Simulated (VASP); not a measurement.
# ZnIn2O4 (Fd-3m) in VASP: notebook, part 2 of 2

VASP 6.6.1. The steps go on from the part before.

### 3 Single point, PBEsol (12.30 Å³/atom)

This run uses another cell than the first one, of 12.30 Å³/atom.

File INCAR:

```
ALGO = Normal
EDIFF = 1E-6
ENCUT = 520
GGA = PS
ISIF = 2
ISMEAR = 0
LASPH = True
LCHARG = False
LREAL = False
LWAVE = False
NBANDS = 75
NELM = 80
PREC = Accurate
SIGMA = 0.02
```

File KPOINTS:

```
k-points
0
Gamma
  6 6 6
```

File POSCAR:

```
ZnIn2O4
1.0
    0.0000000000      4.4160042385      4.4160042385
    4.4160042385      0.0000000000      4.4160042385
    4.4160042385      4.4160042385      0.0000000000
Zn In O
2 4 8
Direct
    0.2500000000      0.2500000000      0.2500000000
    0.0000000000      0.0000000000      0.0000000000
    0.6250000000      0.6250000000      0.1250000000
    0.6250000000      0.1250000000      0.6250000000
    0.1250000000      0.6250000000      0.6250000000
    0.6250000000      0.6250000000      0.6250000000
    0.3801114537      0.3801114537      0.3801114537
    0.8596656388      0.3801114537      0.3801114537
    0.3801114537      0.8596656388      0.3801114537
    0.3801114537      0.3801114537      0.8596656388
    0.8698885463      0.8698885463      0.3903343612
    0.8698885463      0.3903343612      0.8698885463
    0.8698885463      0.8698885463      0.8698885463
    0.3903343612      0.8698885463      0.8698885463
```

Potentials or basis: VASP PAW PBE potentials, release 64 (Zn, In_d, O).

The run is started by

```bash
$ cat potpaw_PBE.64/Zn/POTCAR potpaw_PBE.64/In_d/POTCAR potpaw_PBE.64/O/POTCAR > POTCAR
$ mpirun -np 1 vasp_std > vasp.out
```

OUTCAR:

```text
EDIFF = 1E-6
   ENCUT = 520
   GGA = PS
   ISIF = 2
   ISMEAR = 0
   LASPH = True
   LREAL = False
   NELM = 80
   PREC = Accurate

 ion  position               nearest neighbor table
   1  0.250  0.250  0.250-   7 1.99   8 1.99   9 1.99  10 1.99
   2  0.000  0.000  0.000-  13 1.99  12 1.99  11 1.99  14 1.99
   3  0.625  0.625  0.125-   8 2.16   9 2.16  12 2.16  14 2.16  13 2.16   7 2.16   6 3.12   4 3.12
[... 1468 lines left out ...]
 -----------------------------------------------------------------------------
  energy-cutoff  :      520.00
  volume of cell :      172.23
      direct lattice vectors                 reciprocal lattice vectors
     0.000000000  4.416004239  4.416004239    -0.113224529  0.113224529  0.113224529
     4.416004239  0.000000000  4.416004239     0.113224529 -0.113224529  0.113224529
     4.416004239  4.416004239  0.000000000     0.113224529  0.113224529 -0.113224529

 POSITION                                       TOTAL-FORCE (eV/Angst)
 -----------------------------------------------------------------------------------
      2.20800      2.20800      2.20800         0.000000      0.000000      0.000000
      0.00000      0.00000      0.00000         0.000000      0.000000      0.000000
      3.31200      3.31200      5.52001         0.000000      0.000000      0.000000
      3.31200      5.52001      3.31200         0.000000      0.000000      0.000000
      5.52001      3.31200      3.31200         0.000000      0.000000      0.000000
      5.52001      5.52001      5.52001         0.000000      0.000000      0.000000
      3.35715      3.35715      3.35715        -0.004179     -0.004179     -0.004179
      3.35715      5.47486      5.47486        -0.004179      0.004179      0.004179
      5.47486      3.35715      5.47486         0.004179     -0.004179      0.004179
      5.47486      5.47486      3.35715         0.004179      0.004179     -0.004179
      5.56515      5.56515      7.68286        -0.004179     -0.004179      0.004179
      5.56515      7.68286      5.56515        -0.004179      0.004179     -0.004179
      7.68286      7.68286      7.68286         0.004179      0.004179      0.004179
      7.68286      5.56515      5.56515         0.004179     -0.004179     -0.004179
 -----------------------------------------------------------------------------------
    total drift:                               -0.000000      0.000000      0.000000

  FREE ENERGIE OF THE ION-ELECTRON SYSTEM (eV)
  ---------------------------------------------------
  free  energy   TOTEN  =       -78.5024696420 eV

  energy  without entropy=      -78.5024696420  energy(sigma->0) =      -78.50246964
```

OSZICAR:

```text
N       E                     dE             d eps       ncg     rms          rms(c)
DAV:   1     0.181926442961E+04    0.18193E+04   -0.56893E+04  2408   0.242E+03
DAV:   2     0.326893864179E+03   -0.14924E+04   -0.14257E+04  2416   0.670E+02
DAV:   3    -0.495824470441E+02   -0.37648E+03   -0.36060E+03  2556   0.288E+02
DAV:   4    -0.885163787362E+02   -0.38934E+02   -0.38275E+02  3168   0.978E+01
DAV:   5    -0.897811988806E+02   -0.12648E+01   -0.12557E+01  2952   0.187E+01    0.258E+01
DAV:   6    -0.779451348742E+02    0.11836E+02   -0.37098E+01  4312   0.725E+01    0.181E+01
DAV:   7    -0.786760893885E+02   -0.73095E+00   -0.10554E+01  2696   0.142E+01    0.716E+00
DAV:   8    -0.785408141894E+02    0.13528E+00   -0.83456E-01  3752   0.619E+00    0.365E+00
DAV:   9    -0.785084375389E+02    0.32377E-01   -0.18053E-01  4312   0.654E+00    0.726E-01
DAV:  10    -0.785014767442E+02    0.69608E-02   -0.39751E-02  3888   0.262E+00    0.271E-01
DAV:  11    -0.785022520929E+02   -0.77535E-03   -0.93021E-03  3352   0.514E-01    0.254E-01
DAV:  12    -0.785025325015E+02   -0.28041E-03   -0.60012E-04  3056   0.376E-01    0.809E-02
DAV:  13    -0.785024623884E+02    0.70113E-04   -0.44251E-04  3432   0.278E-01    0.450E-02
DAV:  14    -0.785024696511E+02   -0.72628E-05   -0.92810E-05  3048   0.463E-02    0.104E-02
DAV:  15    -0.785024696420E+02    0.91368E-08   -0.69657E-06  2672   0.194E-02
   1 F= -.78502470E+02 E0= -.78502470E+02  d E =-.227551E-31
```

Run time: 11 min. Hardware: 1 thread of Oxide Virtual Turin-like, shared host; peak memory 0.37 GiB.

What came out:

| Quantity | Value |
| --- | --- |
| Free energy | -78.5025 eV |
| Pressure | 5.6 GPa |
| Largest force | 0.007 eV/Å |
| Band gap on the k mesh | 1.40 eV (least direct gap 1.40 eV) |

Forces on the atoms (eV/Å):
```
Zn   0.000  0.000  0.000
Zn   0.000  0.000  0.000
In   0.000  0.000  0.000
In   0.000  0.000  0.000
In   0.000  0.000  0.000
In   0.000  0.000  0.000
O   -0.004 -0.004 -0.004
O   -0.004  0.004  0.004
O    0.004 -0.004  0.004
O    0.004  0.004 -0.004
O   -0.004 -0.004  0.004
O   -0.004  0.004 -0.004
O    0.004  0.004  0.004
O    0.004 -0.004 -0.004
```

Caveat: the cell stands under pressure; the PAW data sets were made with another functional, which shifts forces and pressure a little; spin-orbit coupling is left out, which moves the levels of the heavy elements.

### 4 Single point, PBEsol

This run uses another cell than the first one, of 12.68 Å³/atom.

File INCAR:

```
PREC     = Accurate       # precision mode
ENCUT    = 520            # plane-wave cutoff, eV
EDIFF    = 1E-6           # SCF threshold, eV
ISMEAR   = 0              # smearing method
SIGMA    = 0.02           # smearing width, eV
LREAL    = False          # projectors in reciprocal space
LASPH    = True           # aspherical terms in the spheres
NELM     = 60             # most SCF steps
ALGO     = Normal         # electronic algorithm
ISIF     = 2              # what is computed and relaxed
LWAVE    = False          # write WAVECAR
LCHARG   = False          # write CHGCAR
GGA      = PS             # functional
NBANDS   = 75             # bands
```

File KPOINTS:

```
Automatic mesh
0
Gamma
  6 6 6
```

File POSCAR:

```
ZnIn2O4
1.0
    0.0000000000      4.4610686187      4.4610686187
    4.4610686187      0.0000000000      4.4610686187
    4.4610686187      4.4610686187      0.0000000000
Zn In O
2 4 8
Direct
    0.2500000000      0.2500000000      0.2500000000
    0.0000000000      0.0000000000      0.0000000000
    0.6250000000      0.6250000000      0.1250000000
    0.6250000000      0.1250000000      0.6250000000
    0.1250000000      0.6250000000      0.6250000000
    0.6250000000      0.6250000000      0.6250000000
    0.3806521773      0.3806521773      0.3806521773
    0.8580434681      0.3806521773      0.3806521773
    0.3806521773      0.8580434681      0.3806521773
    0.3806521773      0.3806521773      0.8580434681
    0.8693478227      0.8693478227      0.3919565319
    0.8693478227      0.3919565319      0.8693478227
    0.8693478227      0.8693478227      0.8693478227
    0.3919565319      0.8693478227      0.8693478227
```

The run is started by

```bash
$ cat potpaw_PBE.64/Zn/POTCAR potpaw_PBE.64/In_d/POTCAR potpaw_PBE.64/O/POTCAR > POTCAR
$ mpirun -np 1 vasp_std > vasp.out
```

Wall time 10 min (1 thread of Oxide Virtual Turin-like, shared host); peak memory 0.38 GiB.

It converged, with:

```
Free energy            : -78.6097 eV
Pressure               : 0.6 GPa
Largest force          : 0.009 eV/Å
Band gap on the k mesh : 1.26 eV (least direct gap 1.27 eV)
```

Forces on the atoms (eV/Å):
```
Zn   0.000  0.000  0.000
Zn   0.000  0.000  0.000
In   0.000  0.000  0.000
In   0.000  0.000  0.000
In   0.000  0.000  0.000
In   0.000  0.000  0.000
O   -0.005 -0.005 -0.005
O   -0.005  0.005  0.005
O    0.005 -0.005  0.005
O    0.005  0.005 -0.005
O   -0.005 -0.005  0.005
O   -0.005  0.005 -0.005
O    0.005  0.005  0.005
O    0.005 -0.005 -0.005
```

Levels at points of the mesh, in eV from the valence-band top:
```csv
k point,band 58,band 59,band 60,band 61,band 62,band 63,band 64,band 65,band 66,band 67
"(0.00, 0.00, 0.00)",-0.14,-0.14,-0.14,-0.01,-0.01,1.26,4.67,5.49,5.49,5.49
"(0.50, 0.00, 0.00)",-0.44,-0.41,-0.41,0.00,0.00,3.96,4.28,6.47,6.47,6.61
"(0.50, 0.50, 0.00)",-0.87,-0.34,-0.34,-0.11,-0.11,4.82,4.82,6.52,6.52,6.63
```

Caveat: the PAW data sets were made with another functional, which shifts forces and pressure a little; spin-orbit coupling is left out, which moves the levels of the heavy elements.

### 5 Single point, PBEsol

This run uses another cell than the first one, of 12.68 Å³/atom.

File INCAR:

```
SYSTEM = ZnIn2O4
PREC = Accurate ; ENCUT = 520
EDIFF = 1E-6 ; ISMEAR = 0
SIGMA = 0.02 ; LREAL = .False.
LASPH = .True. ; NELM = 60
ALGO = Normal ; ISIF = 2
LWAVE = .False. ; LCHARG = .False.
GGA = PS ; NBANDS = 75
```

File KPOINTS:

```
regular mesh
0
Gamma
  6 6 6
  0 0 0
```

POSCAR is that of step 4.

The run is started by

```bash
$ cat potpaw_PBE.64/Zn/POTCAR potpaw_PBE.64/In_d/POTCAR potpaw_PBE.64/O/POTCAR > POTCAR
$ mpirun -np 1 vasp_std > vasp.out
```

Run time: 9.9 min. Hardware: 1 thread of Oxide Virtual Turin-like, shared host; peak memory 0.38 GiB.

The run converged. Its results:

```yaml
Free_energy: -78.6097 eV
Pressure: 0.6 GPa
Largest_force: 0.009 eV/Å
Band_gap_on_the_k_mesh: 1.26 eV (least direct gap 1.27 eV)
```

Forces on the atoms (eV/Å):
```
Zn   0.000  0.000  0.000
Zn   0.000  0.000  0.000
In   0.000  0.000  0.000
In   0.000  0.000  0.000
In   0.000  0.000  0.000
In   0.000  0.000  0.000
O   -0.005 -0.005 -0.005
O   -0.005  0.005  0.005
O    0.005 -0.005  0.005
O    0.005  0.005 -0.005
O   -0.005 -0.005  0.005
O   -0.005  0.005 -0.005
O    0.005  0.005  0.005
O    0.005 -0.005 -0.005
```

Levels at points of the mesh, in eV from the valence-band top:
```tsv
k point	band 60	band 61	band 62	band 63	band 64	band 65
(0.00, 0.00, 0.00)	-0.14	-0.01	-0.01	1.26	4.67	5.49
(0.50, 0.00, 0.00)	-0.41	0.00	0.00	3.96	4.28	6.47
(0.50, 0.50, 0.00)	-0.34	-0.11	-0.11	4.82	4.82	6.52
```

Caveat: the PAW data sets were made with another functional, which shifts forces and pressure a little; spin-orbit coupling is left out, which moves the levels of the heavy elements.

### 6 The runs side by side

| cell | gap on the mesh (eV) | pressure (GPa) | largest force (eV/Å) |
| --- | --- | --- | --- |
| a = 6.513 Å, angles 60.0°, 14 atoms, atomic positions A | 0.86 | -11.0 | 0.01 |
| a = 6.245 Å, angles 60.0°, 14 atoms, atomic positions B | 1.40 | 5.6 | 0.01 |
| a = 6.309 Å, angles 60.0°, 14 atoms, atomic positions C | 1.26 | 0.6 | 0.01 |

Alike in all rows: task single point; level PBEsol; potentials or basis VASP PAW PBE potentials, release 64 (Zn, In_d, O); no spin polarisation; k mesh 6 × 6 × 6; cutoff (eV) 520; smearing gaussian 0.02 eV.

Caveats: the PAW data sets were made with another functional, which shifts forces and pressure a little; spin-orbit coupling is left out, which moves the levels of the heavy elements; the cell stands under tension (at least some runs); the cell stands under pressure (at least some runs).

Total energies depend on the potentials used, so only differences within one code and one set of settings carry meaning.
